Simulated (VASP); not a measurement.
# Sr2MgAl3: molecular dynamics

Wanted: temperature, pressure and structure of Sr2MgAl3 along a short trajectory. The start is a cell from a database of measured crystal structures.

Method: PBE; plane waves and PAW (Sr_sv, Al, Mg), in VASP 6.6.1.

## (1) The starting structure

It takes space group P6_3/mmc (No. 194, hexagonal). The conventional cell has a = 6.370 Å, b = 6.370 Å, c = 10.140 Å, α = 90.00°, β = 90.00°, γ = 120.00°. Nearest to Sr lie 9 Al at 3.64 to 3.72 Å and 3 Mg at 3.73 Å and 4 Sr at 3.86 to 3.87 Å. Nearest to Al lie 2 Mg at 3.13 Å and 4 Al at 3.18 to 3.19 Å and 6 Sr at 3.64 to 3.72 Å. Nearest to Mg lie 6 Al at 3.13 Å and 6 Sr at 3.73 Å. Farther neighbours are not listed.

Structure file:

```
Sr Al Mg
1.0
     6.36990    0.00000    0.00000
    -3.18495    5.51650    0.00000
     0.00000    0.00000   10.14000
Sr Al Mg
4 6 2
Direct
  0.66667 0.33333 0.94038
  0.33333 0.66667 0.44038
  0.66667 0.33333 0.55962
  0.33333 0.66667 0.05962
  0.66720 0.83360 0.75000
  0.83360 0.16640 0.25000
  0.16640 0.33280 0.75000
  0.33280 0.16640 0.25000
  0.16640 0.83360 0.75000
  0.83360 0.66720 0.25000
  0.00000 0.00000 0.50000
  0.00000 0.00000 0.00000
```

## (2) Relax the host

The later steps need the crystal at this functional's own lattice; a raised cutoff keeps the stress reliable while the cell changes.

Input file INCAR:

```
SYSTEM = Sr2MgAl3
PREC = Normal
ENCUT = 350
EDIFF = 1E-05
NELM = 120
ISMEAR = 1
SIGMA = 0.15
LREAL = Auto
ALGO = Fast
GGA = PE
NBANDS = 43
LORBIT = 11
LWAVE = .FALSE.
LCHARG = .FALSE.
KPAR = 2
NCORE = 2
LASPH = .TRUE.
IBRION = 2
NSW = 40
ISIF = 3
EDIFFG = -0.03
POTIM = 0.4
```

Input file POSCAR:

```
Sr2MgAl3
1.0
    6.3699000000      0.0000000000      0.0000000000
   -3.1849500000      5.5164952196      0.0000000000
    0.0000000000      0.0000000000     10.1400000000
Sr Al Mg
4 6 2
Direct
    0.6666666667      0.3333333333      0.9403800000
    0.3333333333      0.6666666667      0.4403800000
    0.6666666667      0.3333333333      0.5596200000
    0.3333333333      0.6666666667      0.0596200000
    0.6672000000      0.8336000000      0.7500000000
    0.8336000000      0.1664000000      0.2500000000
    0.1664000000      0.3328000000      0.7500000000
    0.3328000000      0.1664000000      0.2500000000
    0.1664000000      0.8336000000      0.7500000000
    0.8336000000      0.6672000000      0.2500000000
    0.0000000000      0.0000000000      0.5000000000
    0.0000000000      0.0000000000      0.0000000000
```

Input file KPOINTS:

```
Automatic mesh
0
Gamma
3 3 2
0 0 0
```

The projector-augmented-wave data sets are Sr_sv, Al and Mg (PBE family, release 64).

Started as:

```sh
mpirun -np 4 vasp_std
```

The program printed:

```text
[banner, memory and clock lines left out]
running    4 mpi-ranks, on    1 nodes
 distrk:  each k-point on    2 cores,    2 groups
 distr:  one band on    2 cores,    1 groups

 POSCAR found type information on POSCAR SrAlMg
 POSCAR found :  3 types and      12 ions
 LDA part: xc-table for (Slater+PW92), standard interpolation
 POSCAR, INCAR and KPOINTS ok, starting setup
 FFT: planning ... GRIDC
 FFT: planning ... GRID_SOFT
 FFT: planning ... GRID
 WAVECAR not read
 entering main loop
       N       E                     dE             d eps       ncg     rms          rms(c)
DAV:   1     0.252639289279E+03    0.25264E+03   -0.20677E+04   524   0.873E+02
DAV:   2    -0.812975289911E+01   -0.26077E+03   -0.25306E+03   606   0.214E+02
DAV:   3    -0.312455045296E+02   -0.23116E+02   -0.22649E+02   752   0.468E+01
DAV:   4    -0.328097103782E+02   -0.15642E+01   -0.15569E+01   768   0.117E+01
DAV:   5    -0.328617506654E+02   -0.52040E-01   -0.52034E-01   709   0.204E+00    0.276E+01
RMM:   6    -0.327200504758E+02    0.14170E+00   -0.20874E-01   528   0.178E+00    0.161E+01
RMM:   7    -0.326779308435E+02    0.42120E-01   -0.31779E-01   552   0.254E+00    0.753E-01
RMM:   8    -0.326756611602E+02    0.22697E-02   -0.70800E-02   599   0.906E-01    0.318E-01
RMM:   9    -0.326784106365E+02   -0.27495E-02   -0.28081E-02   785   0.396E-01    0.249E-01
RMM:  10    -0.326789343229E+02   -0.52369E-03   -0.55429E-03   798   0.175E-01    0.198E-01
RMM:  11    -0.326790089941E+02   -0.74671E-04   -0.21380E-03   670   0.146E-01    0.779E-02
RMM:  12    -0.326791163708E+02   -0.10738E-03   -0.11698E-03   741   0.784E-02    0.351E-02
RMM:  13    -0.326791589782E+02   -0.42607E-04   -0.48831E-04   632   0.457E-02    0.244E-02
RMM:  14    -0.326791792485E+02   -0.20270E-04   -0.17432E-04   592   0.323E-02    0.270E-02
RMM:  15    -0.326791903435E+02   -0.11095E-04   -0.10368E-04   515   0.239E-02    0.116E-02
RMM:  16    -0.326791939094E+02   -0.35659E-05   -0.51963E-05   426   0.158E-02
   1 F= -.32679194E+02 E0= -.32683996E+02  d E =-.326792E+02
 curvature:   0.00 expect dE= 0.000E+00 dE for cont linesearch  0.000E+00
 trial: gam= 0.00000 g(F)=  0.149E-01 g(S)=  0.115E+01 ort = 0.000E+00 (trialstep = 0.100E+01)
 search vector abs. value=  0.117E+01
 bond charge predicted
       N       E                     dE             d eps       ncg     rms          rms(c)
DAV:   1    -0.361774375223E+02   -0.34982E+01   -0.74711E+01   562   0.371E+01    0.174E+01
RMM:   2    -0.341612988827E+02    0.20161E+01   -0.57399E+00   616   0.103E+01    0.506E+00
RMM:   3    -0.335463895275E+02    0.61491E+00   -0.15516E+00   606   0.528E+00    0.278E+00
RMM:   4    -0.334764859251E+02    0.69904E-01   -0.76531E-01   662   0.272E+00    0.161E+00
RMM:   5    -0.335153470713E+02   -0.38861E-01   -0.32065E-01   654   0.131E+00    0.826E-01
RMM:   6    -0.335268321891E+02   -0.11485E-01   -0.43729E-02   785   0.519E-01    0.598E-01
RMM:   7    -0.335336396339E+02   -0.68074E-02   -0.30623E-02   765   0.457E-01    0.178E-01
RMM:   8    -0.335344421637E+02   -0.80253E-03   -0.65161E-03   776   0.214E-01    0.213E-01
RMM:   9    -0.335348803771E+02   -0.43821E-03   -0.30222E-03   770   0.150E-01    0.324E-01
RMM:  10    -0.335348145607E+02    0.65816E-04   -0.10316E-03   670   0.144E-01    0.474E-02
RMM:  11    -0.335348595264E+02   -0.44966E-04   -0.46371E-04   697   0.726E-02    0.223E-02
RMM:  12    -0.335348850855E+02   -0.25559E-04   -0.20992E-04   577   0.413E-02    0.133E-02
RMM:  13    -0.335348965175E+02   -0.11432E-04   -0.89599E-05   502   0.265E-02    0.644E-03
RMM:  14    -0.335349011188E+02   -0.46013E-05   -0.50520E-05   425   0.189E-02
   2 F= -.33534901E+02 E0= -.33538253E+02  d E =-.855707E+00
[... from here on, the cycles between the ionic steps are left out ...]
   3 F= -.33677495E+02 E0= -.33679286E+02  d E =-.998301E+00
   4 F= -.33678904E+02 E0= -.33680564E+02  d E =-.999710E+00
   5 F= -.33706134E+02 E0= -.33706653E+02  d E =-.272293E-01
   6 F= -.33758263E+02 E0= -.33755294E+02  d E =-.793587E-01
   7 F= -.33697202E+02 E0= -.33691207E+02  d E =-.182974E-01
   8 F= -.33765824E+02 E0= -.33761626E+02  d E =-.869201E-01
   9 F= -.33766007E+02 E0= -.33761673E+02  d E =-.871023E-01
  10 F= -.33770254E+02 E0= -.33767252E+02  d E =-.424726E-02
  11 F= -.33770272E+02 E0= -.33767447E+02  d E =-.426542E-02
 curvature:  -1.27 expect dE=-0.121E-02 dE for cont linesearch -0.209E-07
 trial: gam= 0.27538 g(F)=  0.606E-04 g(S)=  0.896E-03 ort = 0.805E-05 (trialstep = 0.218E+01)
 search vector abs. value=  0.126E-02
 bond charge predicted
       N       E                     dE             d eps       ncg     rms          rms(c)
DAV:   1    -0.337744157653E+02   -0.41464E-02   -0.33076E-01   557   0.241E+00    0.434E-01
RMM:   2    -0.337721279043E+02    0.22879E-02   -0.12363E-02   579   0.491E-01    0.208E-01
RMM:   3    -0.337710341723E+02    0.10937E-02   -0.33323E-03   590   0.253E-01    0.126E-01
RMM:   4    -0.337710270891E+02    0.70832E-05   -0.49823E-04   680   0.864E-02    0.978E-02
RMM:   5    -0.337710275079E+02   -0.41876E-06   -0.14523E-04   621   0.424E-02    0.207E-02
RMM:   6    -0.337710300480E+02   -0.25401E-05   -0.10334E-04   574   0.325E-02    0.782E-03
RMM:   7    -0.337710338099E+02   -0.37619E-05   -0.25369E-05   433   0.171E-02
  12 F= -.33771034E+02 E0= -.33769050E+02  d E =-.761844E-03
 trial-energy change:   -0.000762  1 .order   -0.000790   -0.002085    0.000505
 step:   1.7516(harm=  1.7516)  dis= 0.00290  next Energy=   -33.771111 (dE=-0.839E-03)
 reached required accuracy - stopping structural energy minimisation
```

Run time: 85 s. Hardware: 4 MPI ranks of Intel Xeon 6975P-C (Granite Rapids), shared host; peak memory 0.76 GiB; 5 min of CPU time.

The logs omit lines about the potential files and the build; timing stands in the text.

From OUTCAR (step 2):

```text
ion  position               nearest neighbor table
   1  0.667  0.333  0.940-   6 3.64   8 3.64  10 3.64   7 3.72   5 3.72   9 3.72   9 3.72   7 3.72
                             5 3.72  12 3.73  12 3.73  12 3.73   3 3.86   4 3.87   4 3.87   4 3.87
   2  0.333  0.667  0.440-   9 3.64   5 3.64   7 3.64  10 3.72   8 3.72   6 3.72   6 3.72  10 3.72
                             8 3.72  11 3.73  11 3.73  11 3.73   4 3.86   3 3.87   3 3.87   3 3.87
   3  0.667  0.333  0.560-   6 3.64   8 3.64  10 3.64   7 3.72   5 3.72   9 3.72   9 3.72   7 3.72
                             5 3.72  11 3.73  11 3.73  11 3.73   1 3.86   2 3.87   2 3.87   2 3.87
   4  0.333  0.667  0.060-   9 3.64   5 3.64   7 3.64  10 3.72   8 3.72   6 3.72   6 3.72  10 3.72
                             8 3.72  12 3.73  12 3.73  12 3.73   2 3.86   1 3.87   1 3.87   1 3.87
   5  0.667  0.834  0.750-  11 3.13  12 3.13   9 3.18   7 3.18   9 3.19   7 3.19   2 3.64   4 3.64
                             3 3.72   1 3.72   1 3.72   3 3.72
   6  0.834  0.166  0.250-  11 3.13  12 3.13   8 3.18  10 3.18   8 3.19  10 3.19   3 3.64   1 3.64
                             4 3.72   2 3.72   2 3.72   4 3.72
   7  0.166  0.333  0.750-  11 3.13  12 3.13   5 3.18   9 3.18   5 3.19   9 3.19   2 3.64   4 3.64
                             3 3.72   1 3.72   3 3.72   1 3.72
   8  0.333  0.166  0.250-  11 3.13  12 3.13   6 3.18  10 3.18   6 3.19  10 3.19   1 3.64   3 3.64
                             2 3.72   4 3.72   2 3.72   4 3.72
   9  0.166  0.834  0.750-  11 3.13  12 3.13   5 3.18   7 3.18   5 3.19   7 3.19   4 3.64   2 3.64
                             1 3.72   3 3.72   3 3.72   1 3.72
  10  0.834  0.667  0.250-  11 3.13  12 3.13   6 3.18   8 3.18   6 3.19   8 3.19   1 3.64   3 3.64
                             2 3.72   4 3.72   4 3.72   2 3.72
  11  0.000  0.000  0.500-   5 3.13   8 3.13   6 3.13   9 3.13   7 3.13  10 3.13   2 3.73   3 3.73
                             3 3.73   2 3.73   3 3.73   2 3.73
  12  0.000  0.000  0.000-   5 3.13   8 3.13   6 3.13   9 3.13   7 3.13  10 3.13   1 3.73   4 3.73
                             1 3.73   4 3.73   1 3.73   4 3.73

  LATTYP: Found a hexagonal cell.
 ALAT       =     6.3699000000
 C/A-ratio  =     1.5918617247

 Subroutine GETGRP returns: Found 24 space group operations
 (whereof 12 operations were pure point group operations)

The static configuration has the point symmetry D_3d.
 The point group associated with its full space group is D_6h.

 Found      6 irreducible k-points:

   k-points           NKPTS =      6   k-points in BZ     NKDIM =      6   number of bands    NBANDS=     43

   dimension x,y,z NGX =    30 NGY =   30 NGZ =   48
   dimension x,y,z NGXF=    60 NGYF=   60 NGZF=   96

   ENCUT  =  350.0 eV  25.72 Ry    5.07 a.u.   9.72  9.72 15.47*2*pi/ulx,y,z

   NELECT =      62.0000    total number of electrons

 k-points in reciprocal lattice and weights: Automatic mesh
   0.00000000  0.00000000  0.00000000       0.056
   0.33333333 -0.00000000  0.00000000       0.333
   0.33333333  0.33333333  0.00000000       0.111
   0.00000000  0.00000000  0.50000000       0.056
   0.33333333 -0.00000000  0.50000000       0.333
   0.33333333  0.33333333  0.50000000       0.111

 average (electrostatic) potential at core
       1 -37.1801       2 -37.1801       3 -37.1801       4 -37.1801       5 -76.2165
       6 -76.2165       7 -76.2165       8 -76.2165       9 -76.2165      10 -76.2165
      11 -37.3322      12 -37.3322

 E-fermi :   4.0823

 k-point     1 :       0.0000    0.0000    0.0000
  band No.  band energies     occupation
    ...
     28       2.6411      2.00000
     29       2.9433      2.00000
     30       2.9433      2.00000
     31       3.3202      2.00000
     32       3.3202      2.00000
     33       4.2397     -0.05905
     34       4.8259     -0.00000
     35       4.8259     -0.00000
     36       5.1619     -0.00000
     37       5.7017     -0.00000
    ...

 k-point     2 :       0.3333   -0.0000    0.0000
  band No.  band energies     occupation
    ...
     28       3.6343      2.00020
     29       3.7582      2.00919
     30       3.8492      2.05043
     31       3.9746      1.93197
     32       4.0891      0.92354
     33       4.5291     -0.00021
     34       4.6421     -0.00000
     35       5.0138     -0.00000
     36       5.7143     -0.00000
     37       5.8462     -0.00000
    ...

 k-point     3 :       0.3333    0.3333    0.0000
  band No.  band energies     occupation
    ...
     26       3.3934      2.00000
     27       3.5030      2.00000
     28       3.5398      2.00000
     29       3.5398      2.00000
     30       3.5827      2.00003
     31       4.1446      0.35997
     32       4.1446      0.35996
     33       4.8094     -0.00000
     34       4.8850     -0.00000
     35       4.8850     -0.00000
    ...

  Total       -0.0925496     -0.0925496      0.1340383      0.0000000      0.0000000     -0.0000000
  in kB       -0.4932756     -0.4932756      0.7144043      0.0000000      0.0000000     -0.0000000
  external PRESSURE =      -0.0907157 kB  Pullay stress =       0.0000000 kB

  energy-cutoff  :      350.00
  volume of cell :      300.60
      direct lattice vectors                 reciprocal lattice vectors
     6.029081398 -0.000000000  0.000000000     0.165862747  0.095760901 -0.000000000
    -3.014540699  5.221337652  0.000000000     0.000000000  0.191521803 -0.000000000
     0.000000000  0.000000000  9.549103391    -0.000000000 -0.000000000  0.104721874

 POSITION                                       TOTAL-FORCE (eV/Angst)
 -----------------------------------------------------------------------------------
      3.01454      1.74045      8.89863         0.000000     -0.000000     -0.004478
     -0.00000      3.48089      4.12408         0.000000     -0.000000     -0.004478
      3.01454      1.74045      5.42502         0.000000      0.000000      0.004478
     -0.00000      3.48089      0.65047         0.000000     -0.000000      0.004478
      1.44343      4.31426      7.16183         0.002969      0.001714      0.000000
      4.45797      0.90708      2.38728         0.002969     -0.001714     -0.000000
      0.00000      1.81416      7.16183         0.000000     -0.003428      0.000000
      1.57111      0.90708      2.38728        -0.002969     -0.001714      0.000000
     -1.44343      4.31426      7.16183        -0.002969      0.001714      0.000000
      3.01454      3.40717      2.38728         0.000000      0.003428     -0.000000
      0.00000      0.00000      4.77455         0.000000      0.000000      0.000000
      0.00000     -0.00000      0.00000         0.000000     -0.000000      0.000000
 -----------------------------------------------------------------------------------
    total drift:                               -0.000000      0.000000     -0.000000

  FREE ENERGIE OF THE ION-ELECTRON SYSTEM (eV)
  ---------------------------------------------------
  free  energy   TOTEN  =       -33.7710338099 eV

  energy  without entropy=      -33.7650816878  energy(sigma->0) =      -33.76904977

 reached required accuracy - stopping structural energy minimisation

 total charge
# of ion       s       p       d       tot
------------------------------------------
    1        2.029   5.752   0.273   8.054
    2        2.029   5.752   0.273   8.054
    3        2.029   5.752   0.273   8.054
    4        2.029   5.752   0.273   8.054
    5        0.433   0.332   0.000   0.765
    6        0.433   0.332   0.000   0.765
    7        0.433   0.332   0.000   0.765
    8        0.433   0.332   0.000   0.765
    9        0.433   0.332   0.000   0.765
   10        0.433   0.332   0.000   0.765
   11        0.193   0.154   0.013   0.360
   12        0.193   0.154   0.013   0.360
--------------------------------------------------
tot         11.101  25.308   1.118  37.527

[... 3 further parts left out ...]
```

CONTCAR:

```
Sr2MgAl3
   1.00000000000000
     6.0290813978495628   -0.0000000000000000    0.0000000000000000
    -3.0145406989247814    5.2213376520500177    0.0000000000000000
     0.0000000000000000    0.0000000000000000    9.5491033907698011
  Sr              Al              Mg
     4     6     2
Direct
     0.6666666667000030    0.3333333332999970    0.9318812413404329
     0.3333333332999970    0.6666666667000030    0.4318812413404330
     0.6666666667000030    0.3333333332999970    0.5681187586595671
     0.3333333332999970    0.6666666667000030    0.0681187586595670
     0.6525482737369371    0.8262741368684650    0.7500000000000000
     0.8262741368684652    0.1737258631315350    0.2500000000000000
     0.1737258631315350    0.3474517262630629    0.7500000000000000
     0.3474517262630629    0.1737258631315350    0.2500000000000000
     0.1737258631315350    0.8262741368684650    0.7500000000000000
     0.8262741368684650    0.6525482737369370    0.2500000000000000
     0.0000000000000000    0.0000000000000000    0.5000000000000000
     0.0000000000000000    0.0000000000000000    0.0000000000000000
```

The k-mesh is coarse for a metal. After so large a change of volume the plane waves of the start cell no longer fit, so the final stress carries a basis-set error. The run keeps the 24 symmetry operations of its start, so it cannot find a distortion of lower symmetry.

The steps of the relaxation:

| step | energy less that of the first step (eV) | largest force (eV/Å) | pressure (GPa) | volume (Å³) |
| --- | --- | --- | --- | --- |
| 1 | 0.0000 | 0.2337 | -4.90 | 356.31 |
| 2 | -0.8557 | 0.2420 | -2.22 | 320.16 |
| 3 | -0.9983 | 0.2516 | -0.18 | 302.91 |
| 4 | -0.9997 | 0.2599 | 0.08 | 300.89 |
| 5 | -1.0269 | 0.2326 | 0.09 | 300.58 |
| 6 | -1.0791 | 0.1273 | 0.14 | 299.64 |
| 7 | -1.0180 | 0.3170 | 0.57 | 297.73 |
| 8 | -1.0866 | 0.0607 | 0.19 | 299.21 |
| 9 | -1.0868 | 0.0591 | 0.20 | 299.15 |
| 10 | -1.0911 | 0.0274 | -0.11 | 301.34 |
| 11 | -1.0911 | 0.0198 | -0.14 | 301.61 |
| 12 | -1.0918 | 0.0045 | -0.01 | 300.60 |

| conventional cell, symmetrised | before | after | change |
| --- | --- | --- | --- |
| a (Å) | 6.370 | 6.029 | -5.4 % |
| b (Å) | 6.370 | 6.029 | -5.4 % |
| c (Å) | 10.140 | 9.549 | -5.8 % |
| volume (Å³/atom) | 29.69 | 25.05 | -15.6 % |

The atoms that moved most (Å, as changes of fractional coordinates times the final cell):

| atom | dx | dy | dz | length |
| --- | --- | --- | --- | --- |
| Sr4 | 0.000 | 0.000 | 0.081 | 0.081 |
| Sr2 | 0.000 | 0.000 | -0.081 | 0.081 |
| Sr1 | 0.000 | 0.000 | -0.081 | 0.081 |
| Sr3 | 0.000 | 0.000 | 0.081 | 0.081 |
| Al8 | 0.066 | 0.038 | 0.000 | 0.077 |
| Al5 | -0.066 | -0.038 | 0.000 | 0.077 |
| Al7 | 0.000 | 0.077 | 0.000 | 0.077 |
| Al10 | 0.000 | -0.077 | 0.000 | 0.077 |

The relaxed structure:

```
Sr Al Mg
1.0
     6.02908    0.00000    0.00000
    -3.01454    5.22134    0.00000
     0.00000    0.00000    9.54910
Sr Al Mg
4 6 2
Direct
  0.66667 0.33333 0.93188
  0.33333 0.66667 0.43188
  0.66667 0.33333 0.56812
  0.33333 0.66667 0.06812
  0.65255 0.82627 0.75000
  0.82627 0.17373 0.25000
  0.17373 0.34745 0.75000
  0.34745 0.17373 0.25000
  0.17373 0.82627 0.75000
  0.82627 0.65255 0.25000
  0.00000 0.00000 0.50000
  0.00000 0.00000 0.00000
```

This step gave:

| Item | Value |
| --- | --- |
| electronic cycles | 116 |
| electrons | 62 |
| free energy (TOTEN) | -33.77 eV |
| energy at zero smearing | -33.77 eV |
| Fermi energy | 4.082 eV |
| metallic | yes |

The run ended after 12 ionic steps, 1.092 eV below its first step, once forces and stress met EDIFFG = -0.03.

An edge changed by 6 % against the database cell. In a metal the coarse mesh may share the blame.

(Continued in part 2 of 4.)

[Lines on the potential files, build, host, timing and source positions are cut from VASP's logs without a mark.]

[Logs are printed without paths, hosts, clocks, repeated set-up lines and the standing remarks that a program may print on its own settings, such as how far it seeks lower states.]

[Hosts, paths, dates, database ids (printed as entryN), source tags and the programs' standing remarks are cut or masked in the printed files.]

[Runs that stopped without an error message from VASP are left out.]
